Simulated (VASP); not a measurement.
# YSe (Fm-3m) in VASP: notebook

Runs on YSe. Level: PBEsol. Tasks: single point, relaxation of cell and atoms.

Program: VASP 6.6.1. These are calculated values, not measurements. Logs are shortened: lines on timing, memory, paths and dates and some standing lists are left out, and cuts for length are marked.

## Step 1: The cell of the first run

It takes space group Fm-3m (No. 225, cubic). The conventional cell has a = 5.689 Å, b = 5.689 Å, c = 5.689 Å, α = 90.00°, β = 90.00°, γ = 90.00°. Within 3.7 Å of Y (site symmetry m-3m) lie 6 Se at 2.84 Å. Within 3.7 Å of Se (site symmetry m-3m) lie 6 Y at 2.84 Å.

## Step 2: Single point, PBEsol

Contents of INCAR:

```
PREC = Accurate
ENCUT = 520
EDIFF = 1E-6
ISMEAR = 0
SIGMA = 0.1
LREAL = F
LASPH = T
NELM = 60
ALGO = Normal
ISIF = 2
LWAVE = F
LCHARG = T
GGA = PS
LELF = T
LVHAR = T
NBANDS = 16
```

Contents of KPOINTS:

```
Automatic mesh
0
Gamma
  12 12 12
```

Contents of POSCAR:

```
YSe
1.0
    0.0000000000      2.8443418065      2.8443418065
    2.8443418065      0.0000000000      2.8443418065
    2.8443418065      2.8443418065      0.0000000000
Y Se
1 1
Direct
    0.0000000000      0.0000000000      0.0000000000
    0.5000000000      0.5000000000      0.5000000000
```

Potentials or basis: VASP PAW PBE potentials, release 64 (Y_sv, Se).

Started as:

```sh
> cat potpaw_PBE.64/Y_sv/POTCAR potpaw_PBE.64/Se/POTCAR > POTCAR
> mpirun -np 1 vasp_std > vasp.out
```

OUTCAR:

```text
PREC = Accurate
   ENCUT = 520
   EDIFF = 1E-6
   ISMEAR = 0
   LREAL = F
   LASPH = T
   NELM = 60
   ISIF = 2
   GGA = PS

 ion  position               nearest neighbor table
   1  0.000  0.000  0.000-   2 2.84   2 2.84   2 2.84   2 2.84   2 2.84   2 2.84
   2  0.500  0.500  0.500-   1 2.84   1 2.84   1 2.84   1 2.84   1 2.84   1 2.84

  LATTYP: Found a face centered cubic cell.
 ALAT       =     5.6886836130

  Lattice vectors:

 A1 = (   0.0000000000,   2.8443418065,   2.8443418065)
 A2 = (   2.8443418065,   0.0000000000,   2.8443418065)
 A3 = (   2.8443418065,   2.8443418065,   0.0000000000)

Analysis of symmetry for initial positions (statically):
=====================================================================
 Subroutine PRICEL returns:
 Original cell was already a primitive cell.

 Routine SETGRP: Setting up the symmetry group for a
 face centered cubic supercell.

 Subroutine GETGRP returns: Found 48 space group operations
 (whereof 48 operations were pure point group operations)
 out of a pool of 48 trial point group operations.

The static configuration has the point symmetry O_h .

Analysis of symmetry for dynamics (positions and initial velocities):
=====================================================================
 Subroutine PRICEL returns:
 Original cell was already a primitive cell.

 Routine SETGRP: Setting up the symmetry group for a
 face centered cubic supercell.

 Subroutine GETGRP returns: Found 48 space group operations
 (whereof 48 operations were pure point group operations)
 out of a pool of 48 trial point group operations.

The dynamic configuration has the point symmetry O_h .

 Subroutine INISYM returns: Found 48 space group operations
 (whereof 48 operations are pure point group operations),
 and found     1 'primitive' translations

----------------------------------------------------------------------------------------

                                     Primitive cell

  volume of cell :      46.0230

  direct lattice vectors                    reciprocal lattice vectors
     0.000000000  2.844341807  2.844341807    -0.175787593  0.175787593  0.175787593
     2.844341807  0.000000000  2.844341807     0.175787593 -0.175787593  0.175787593
     2.844341807  2.844341807  0.000000000     0.175787593  0.175787593 -0.175787593

  length of vectors
     4.022506759  4.022506759  4.022506759     0.304473043  0.304473043  0.304473043

  position of ions in fractional coordinates (direct lattice)
     0.000000000  0.000000000  0.000000000
     0.500000000  0.500000000  0.500000000

  ion indices of the primitive-cell ions
   primitive index   ion index
                 1           1
                 2           2

----------------------------------------------------------------------------------------

 KPOINTS: Automatic mesh

Automatic generation of k-mesh.
 Grid dimensions read from file:
 generate k-points for:   12   12   12

 Generating k-lattice:

  Cartesian coordinates                     Fractional coordinates (reciprocal lattice)
    -0.014648966  0.014648966  0.014648966     0.083333333  0.000000000  0.000000000
     0.014648966 -0.014648966  0.014648966     0.000000000  0.083333333  0.000000000
     0.014648966  0.014648966 -0.014648966     0.000000000  0.000000000  0.083333333

  Length of vectors
     0.025372754  0.025372754  0.025372754

  Shift w.r.t. Gamma in fractional coordinates (k-lattice)
     0.000000000  0.000000000  0.000000000

 Subroutine IBZKPT returns following result:
 ===========================================

 Found     72 irreducible k-points:

 Following reciprocal coordinates:
            Coordinates               Weight
  0.000000  0.000000  0.000000      1.000000
  0.083333  0.000000  0.000000      8.000000
  0.166667  0.000000  0.000000      8.000000
  0.250000  0.000000  0.000000      8.000000
  0.333333  0.000000  0.000000      8.000000
  0.416667  0.000000  0.000000      8.000000
[... 16 lines left out ...]
  0.500000  0.166667  0.000000     24.000000
 -0.416667  0.166667  0.000000     24.000000
 [... further k-points ...]
   k-points           NKPTS =     72   k-points in BZ     NKDIM =     72   number of bands    NBANDS=     16
   number of dos      NEDOS =    301   number of ions     NIONS =      2
   total plane-waves  NPLWV =  27000
   dimension x,y,z NGX =    30 NGY =   30 NGZ =   30
   dimension x,y,z NGXF=    60 NGYF=   60 NGZF=   60
   ions per type =               1   1
   NGX,Y,Z   is equivalent  to a cutoff of  12.40, 12.40, 12.40 a.u.
   NGXF,Y,Z  is equivalent  to a cutoff of  24.80, 24.80, 24.80 a.u.
 SYSTEM =  unknown system
   PREC   = accura    normal or accurate (medium, high low for compatibility)
   ISTART =      0    job   : 0-new  1-cont  2-samecut
   ICHARG =      2    charge: 1-file 2-atom 10-const
   ISPIN  =      1    spin polarized calculation?
   LNONCOLLINEAR =      F non collinear calculations
   LSORBIT =      F    spin-orbit coupling
   LASPH  =      T    aspherical Exc in radial PAW
   ENCUT  =  520.0 eV  38.22 Ry    6.18 a.u.   7.48  7.48  7.48*2*pi/ulx,y,z
   NELM   =     60;   NELMIN=  2; NELMDL= -5     # of ELM steps
   EDIFF  = 0.1E-05   stopping-criterion for ELM
   LREAL  =      F    real-space projection
   EDIFFG = 0.1E-04   stopping-criterion for IOM
   NSW    =      0    number of steps for IOM
   IBRION =     -1    ionic relax: 0-MD 1-quasi-New 2-CG
   NFREE  =      0    steps in history (QN), initial steepest desc. (CG)
   ISIF   =      2    stress and relaxation
   ISYM   =      2    0-nonsym 1-usesym 2-fastsym
   POTIM  = 0.5000    time-step for ionic-motion
   TEBEG  =    0.0;   TEEND  =   0.0 temperature during run
   PSTRESS=    0.0 pullay stress
   NELECT =      17.0000    total number of electrons
   NUPDOWN=      -1.0000    fix difference up-down
   EMIN   =  10.00;   EMAX   =-10.00  energy-range for DOS
   EFERMI =   0.00;   METHOD = LEGACY
   ISMEAR =     0;   SIGMA  =   0.10  broadening in eV -4-tet -1-fermi 0-gaus
   EFERMI_NEDOS =   21; number of points for ismear=-14 and -15
   IALGO  =     38    algorithm
   IMIX   =      4    mixing-type and parameters
     AMIX     =   0.40;   BMIX     =  1.00
     AMIX_MAG =   1.60;   BMIX_MAG =  1.00
  volume/ion in A,a.u.               =      23.01       155.29
  Fermi-wavevector in a.u.,A,eV,Ry     =   1.174625  2.219720 18.772565  1.379745
  Thomas-Fermi vector in A             =   2.311019
   LORBIT       =      0    0 simple, 1 ext, 2 COOP (PROOUT), +10 PAW based schemes
   GGA     = PS    functional components
   LHFCALC =     F    Hartree Fock is set to
   AEXX    =    0.0000 exact exchange contribution
   IVDW    =     0    specifies the selected vdW correction
   LEPSILON=     F    determine dielectric tensor
   LRPA    =     F    only Hartree local field effects (RPA)
 non-spin polarized calculation
 Gauss-broadening in eV      SIGMA  =   0.10
  energy-cutoff  :      520.00
  volume of cell :       46.02
 maximum number of plane-waves:      1258
 NGX is ok and might be reduce to    30
   NGX = 15   NGY = 15   NGZ = 15

 number of electron      17.0000002 magnetization

 Free energy of the ion-electron system (eV)
  ---------------------------------------------------
  ext. energy  EPLUGINS =         0.00000000
  ---------------------------------------------------
  free energy    TOTEN  =       -14.39316733 eV

  energy without entropy =      -14.39061632  energy(sigma->0) =      -14.39189182

 E-fermi :   6.0593     XC(G=0): -10.4638

 val. band max:        6.0416610443   @ k =   0.1667   0.0000   0.0000
 cond. band min:       6.1621952695   @ k =  -0.1667   0.2500   0.0833
 fundamental gap:      0.1205342252
 Fermi energy:         6.0593315926

 k-point     1 :       0.0000    0.0000    0.0000
  band No.  band energies     occupation
      1     -37.4105      2.00000
      2     -17.4038      2.00000
      3     -17.4038      2.00000
      4     -17.4038      2.00000
      5      -9.1760      2.00000
      6       3.0816      2.00000
[... 8 lines left out ...]
     15      12.2063      0.00000
     16      18.3393      0.00000

 k-point     2 :       0.0833    0.0000    0.0000
  band No.  band energies     occupation
      1     -37.4092      2.00000
      2     -17.4268      2.00000
      3     -17.4051      2.00000
      4     -17.4051      2.00000
      5      -9.1066      2.00000
      6       2.5917      2.00000
[... 8 lines left out ...]
     15      12.5038      0.00000
     16      17.3404      0.00000

 k-point     3 :       0.1667    0.0000    0.0000
  band No.  band energies     occupation
      1     -37.4058      2.00000
      2     -17.4885      2.00000
      3     -17.4087      2.00000
      4     -17.4087      2.00000
      5      -8.9129      2.00000
      6       1.6251      2.00000
[... 8 lines left out ...]
     15      13.2184      0.00000
     16      15.9930      0.00000

 k-point     4 :       0.2500    0.0000    0.0000
  band No.  band energies     occupation
      1     -37.4012      2.00000
      2     -17.5704      2.00000
      3     -17.4136      2.00000
      4     -17.4136      2.00000
      5      -8.6370      2.00000
      6       0.6476      2.00000
[... 8 lines left out ...]
     15      13.4786      0.00000
     16      15.1691      0.00000

 k-point     5 :       0.3333    0.0000    0.0000
  band No.  band energies     occupation
      1     -37.3965      2.00000
      2     -17.6496      2.00000
      3     -17.4185      2.00000
      4     -17.4185      2.00000
      5      -8.3436      2.00000
      6      -0.1633      2.00000
[... 8 lines left out ...]
     15      13.5596      0.00000
     16      13.7746      0.00000

 k-point     6 :       0.4167    0.0000    0.0000
  band No.  band energies     occupation
      1     -37.3931      2.00000
      2     -17.7061      2.00000
      3     -17.4221      2.00000
      4     -17.4221      2.00000
      5      -8.1141      2.00000
      6      -0.7036      2.00000
[... 8 lines left out ...]
     15      12.6411      0.00000
     16      12.6411      0.00000

 k-point     7 :       0.5000    0.0000    0.0000
  band No.  band energies     occupation
      1     -37.3918      2.00000
      2     -17.7265      2.00000
      3     -17.4234      2.00000
      4     -17.4234      2.00000
      5      -8.0263      2.00000
      6      -0.8947      2.00000
[... 8 lines left out ...]
     15      12.1163      0.00000
     16      12.1163      0.00000

 k-point     8 :       0.0833    0.0833    0.0000
  band No.  band energies     occupation
      1     -37.4088      2.00000
      2     -17.4256      2.00000
      3     -17.4098      2.00000
      4     -17.4098      2.00000
      5      -9.0863      2.00000
      6       2.2937      2.00000
[... 8 lines left out ...]
     15      12.6005      0.00000
     16      17.2835      0.00000

 k-point     9 :       0.1667    0.0833    0.0000
  band No.  band energies     occupation
      1     -37.4061      2.00000
      2     -17.4707      2.00000
      3     -17.4163      2.00000
      4     -17.4116      2.00000
      5      -8.9425      2.00000
      6       1.5910      2.00000
[... 8 lines left out ...]
     15      13.1921      0.00000
     16      16.0156      0.00000
[... 172 lines left out ...]
 k-point    19 :       0.1667    0.1667    0.0000
  band No.  band energies     occupation
      1     -37.4043      2.00000
      2     -17.4798      2.00000
      3     -17.4262      2.00000
      4     -17.4262      2.00000
      5      -8.8688      2.00000
      6       1.1395      2.00000
[... 8 lines left out ...]
     15      13.6137      0.00000
     16      15.8924      0.00000

 k-point    20 :       0.2500    0.1667    0.0000
  band No.  band energies     occupation
      1     -37.4008      2.00000
      2     -17.5288      2.00000
      3     -17.4358      2.00000
      4     -17.4323      2.00000
      5      -8.7100      2.00000
      6       0.6480      2.00000
[... 8 lines left out ...]
     15      14.0165      0.00000
     16      14.4962      0.00000

 k-point    21 :       0.3333    0.1667    0.0000
  band No.  band energies     occupation
      1     -37.3965      2.00000
      2     -17.5923      2.00000
      3     -17.4425      2.00000
      4     -17.4394      2.00000
      5      -8.5041      2.00000
      6       0.2034      2.00000
[... 8 lines left out ...]
     15      13.2028      0.00000
     16      14.2629      0.00000

 k-point    22 :       0.4167    0.1667    0.0000
  band No.  band energies     occupation
      1     -37.3927      2.00000
      2     -17.6483      2.00000
      3     -17.4507      2.00000
      4     -17.4444      2.00000
      5      -8.3025      2.00000
      6      -0.1715      2.00000
[... 8 lines left out ...]
     15      12.5619      0.00000
     16      13.5855      0.00000

 k-point    23 :       0.5000    0.1667    0.0000
  band No.  band energies     occupation
      1     -37.3903      2.00000
      2     -17.6822      2.00000
      3     -17.4634      2.00000
      4     -17.4412      2.00000
      5      -8.1609      2.00000
      6      -0.4331      2.00000
[... 8 lines left out ...]
     15      12.2635      0.00000
     16      13.3881      0.00000

 k-point    24 :      -0.4167    0.1667    0.0000
  band No.  band energies     occupation
      1     -37.3900      2.00000
      2     -17.6868      2.00000
      3     -17.4734      2.00000
      4     -17.4336      2.00000
      5      -8.1234      2.00000
      6      -0.5121      2.00000
[... 8 lines left out ...]
     15      12.9458      0.00000
     16      13.3971      0.00000

 [... further k-points ...]

------------------------ aborting loop because EDIFF is reached ----------------------------------------

  FORCE on cell =-STRESS in cart. coord.  units (eV):
  Direction    XX          YY          ZZ          XY          YZ          ZX
  --------------------------------------------------------------------------------------
  -------------------------------------------------------------------------------------
  Total        0.0274035      0.0274035      0.0274035      0.0000000      0.0000000      0.0000000
  in kB        0.9539861      0.9539861      0.9539861      0.0000000      0.0000000      0.0000000
  external PRESSURE =       0.9539861 kB  Pullay stress =       0.0000000 kB

 VOLUME and BASIS-vectors are now :
 -----------------------------------------------------------------------------
  energy-cutoff  :      520.00
  volume of cell :       46.02
      direct lattice vectors                 reciprocal lattice vectors
     0.000000000  2.844341807  2.844341807    -0.175787593  0.175787593  0.175787593
     2.844341807  0.000000000  2.844341807     0.175787593 -0.175787593  0.175787593
     2.844341807  2.844341807  0.000000000     0.175787593  0.175787593 -0.175787593

 POSITION                                       TOTAL-FORCE (eV/Angst)
 -----------------------------------------------------------------------------------
      0.00000      0.00000      0.00000        -0.000000      0.000000     -0.000000
      2.84434      2.84434      2.84434         0.000000     -0.000000      0.000000
 -----------------------------------------------------------------------------------
    total drift:                               -0.000000      0.000000      0.000000

  FREE ENERGIE OF THE ION-ELECTRON SYSTEM (eV)
  ---------------------------------------------------
  free  energy   TOTEN  =       -14.3931673261 eV

  energy  without entropy=      -14.3906163208  energy(sigma->0) =      -14.39189182
```

Run time: 83 s. Hardware: 1 thread of Intel Xeon Platinum 8488C (Sapphire Rapids), shared host; peak memory 0.22 GiB.

Results:

```yaml
Free_energy: -14.3932 eV
Pressure: 0.1 GPa
Band_gap_on_the_k_mesh: zero (an odd number of electrons rules out a gap without spin polarisation)
```

Levels at points of the mesh, in eV from the Fermi level:
```tsv
k point	band 7	band 8	band 9	band 10	band 11	band 12
(0.00, 0.00, 0.00)	-2.98	-2.98	-0.24	-0.24	-0.24	0.57
(0.50, 0.00, 0.00)	-4.92	-4.92	1.73	2.36	2.36	2.45
(0.50, 0.50, 0.00)	-3.86	-3.86	-2.24	1.71	2.56	3.28
```

Caveat: the PAW data sets were made with another functional, which shifts forces and pressure a little; an odd number of electrons without spin polarisation forces a metal; a magnetic or distorted state may lie lower.

## Step 3: Relaxation of cell and atoms, PBEsol

This run uses another cell than the first one, of 24.02 Å³/atom.

Contents of INCAR:

```
SYSTEM = YSe
  PREC = Accurate
  ENCUT = 600
  EDIFF = 1E-6
  ISMEAR = 0
  SIGMA = 0.1
  LREAL = .FALSE.
  LASPH = .TRUE.
  NELM = 100
  ALGO = Normal
  ISIF = 3
  LWAVE = .FALSE.
  LCHARG = .FALSE.
  GGA = PS
  IBRION = 2
  NSW = 100
  EDIFFG = -0.005
```

Contents of KPOINTS:

```
Automatic mesh
0
G
  12 12 12
  0 0 0
```

Contents of POSCAR:

```
YSe
1.0
    0.0000000000      2.8853395419      2.8853395419
    2.8853395419      0.0000000000      2.8853395419
    2.8853395419      2.8853395419      0.0000000000
Y Se
1 1
Direct
    0.0000000000      0.0000000000      0.0000000000
    0.5000000000      0.5000000000      0.5000000000
```

Potentials or basis: VASP PAW PBE potentials, release 64 (Y_sv, Se).

Started as:

```sh
> cat potpaw_PBE.64/Y_sv/POTCAR potpaw_PBE.64/Se/POTCAR > POTCAR
> mpirun -np 1 vasp_std > vasp.out
```

Wall time 2.8 min (1 thread of Intel Xeon Platinum 8488C (Sapphire Rapids), shared host); peak memory 0.27 GiB.

Results (log left out):

| Quantity | Value |
| --- | --- |
| Free energy | -14.3935 eV |
| Relaxed volume | 23.04 Å³/atom |
| Relaxed cell | a = 4.024 Å, b = 4.024 Å, c = 4.024 Å, α = 60.00°, β = 60.00°, γ = 60.00° |
| Space group after relaxing (to 0.1 Å) | Fm-3m (No. 225) |
| Energy gained by relaxing | 10.6 meV/atom |
| Ionic steps | 3 |
| Pressure after relaxing | 0.0 GPa |
| Band gap on the k mesh | zero (an odd number of electrons rules out a gap without spin polarisation) |

Step by step:
```tsv
step	energy change (eV)	largest force (eV/Å)	pressure (GPa)	volume (Å³)
1	0.0000	0.0000	-3.32	48.04
2	-0.0088	0.0000	2.93	44.66
3	-0.0213	0.0000	-0.01	46.07
```

Final structure:
```cif
data_structure
_symmetry_space_group_name_H-M 'P 1'
_symmetry_Int_Tables_number 1
_cell_length_a 4.0240
_cell_length_b 4.0240
_cell_length_c 4.0240
_cell_angle_alpha 60.000
_cell_angle_beta 60.000
_cell_angle_gamma 60.000
_cell_volume 46.07
loop_
_atom_site_label
_atom_site_type_symbol
_atom_site_fract_x
_atom_site_fract_y
_atom_site_fract_z
_atom_site_occupancy
Y1 Y 0.00000 0.00000 0.00000 1
Se1 Se 0.50000 0.50000 0.50000 1
```

Levels at points of the mesh, in eV from the Fermi level:
| k point | band 6 | band 7 | band 8 | band 9 | band 10 | band 11 | band 12 |
| --- | --- | --- | --- | --- | --- | --- | --- |
| (0.00, 0.00, 0.00) | -2.98 | -2.98 | -2.98 | -0.24 | -0.24 | -0.24 | 0.57 |
| (0.50, 0.00, 0.00) | -6.95 | -4.92 | -4.92 | 1.73 | 2.36 | 2.36 | 2.45 |
| (0.50, 0.50, 0.00) | -5.47 | -3.86 | -3.86 | -2.23 | 1.71 | 2.56 | 3.28 |

Caveat: the PAW data sets were made with another functional, which shifts forces and pressure a little; an odd number of electrons without spin polarisation forces a metal; a magnetic or distorted state may lie lower.

The gap in the log of VASP goes by the Fermi energy; the results here count the filled bands.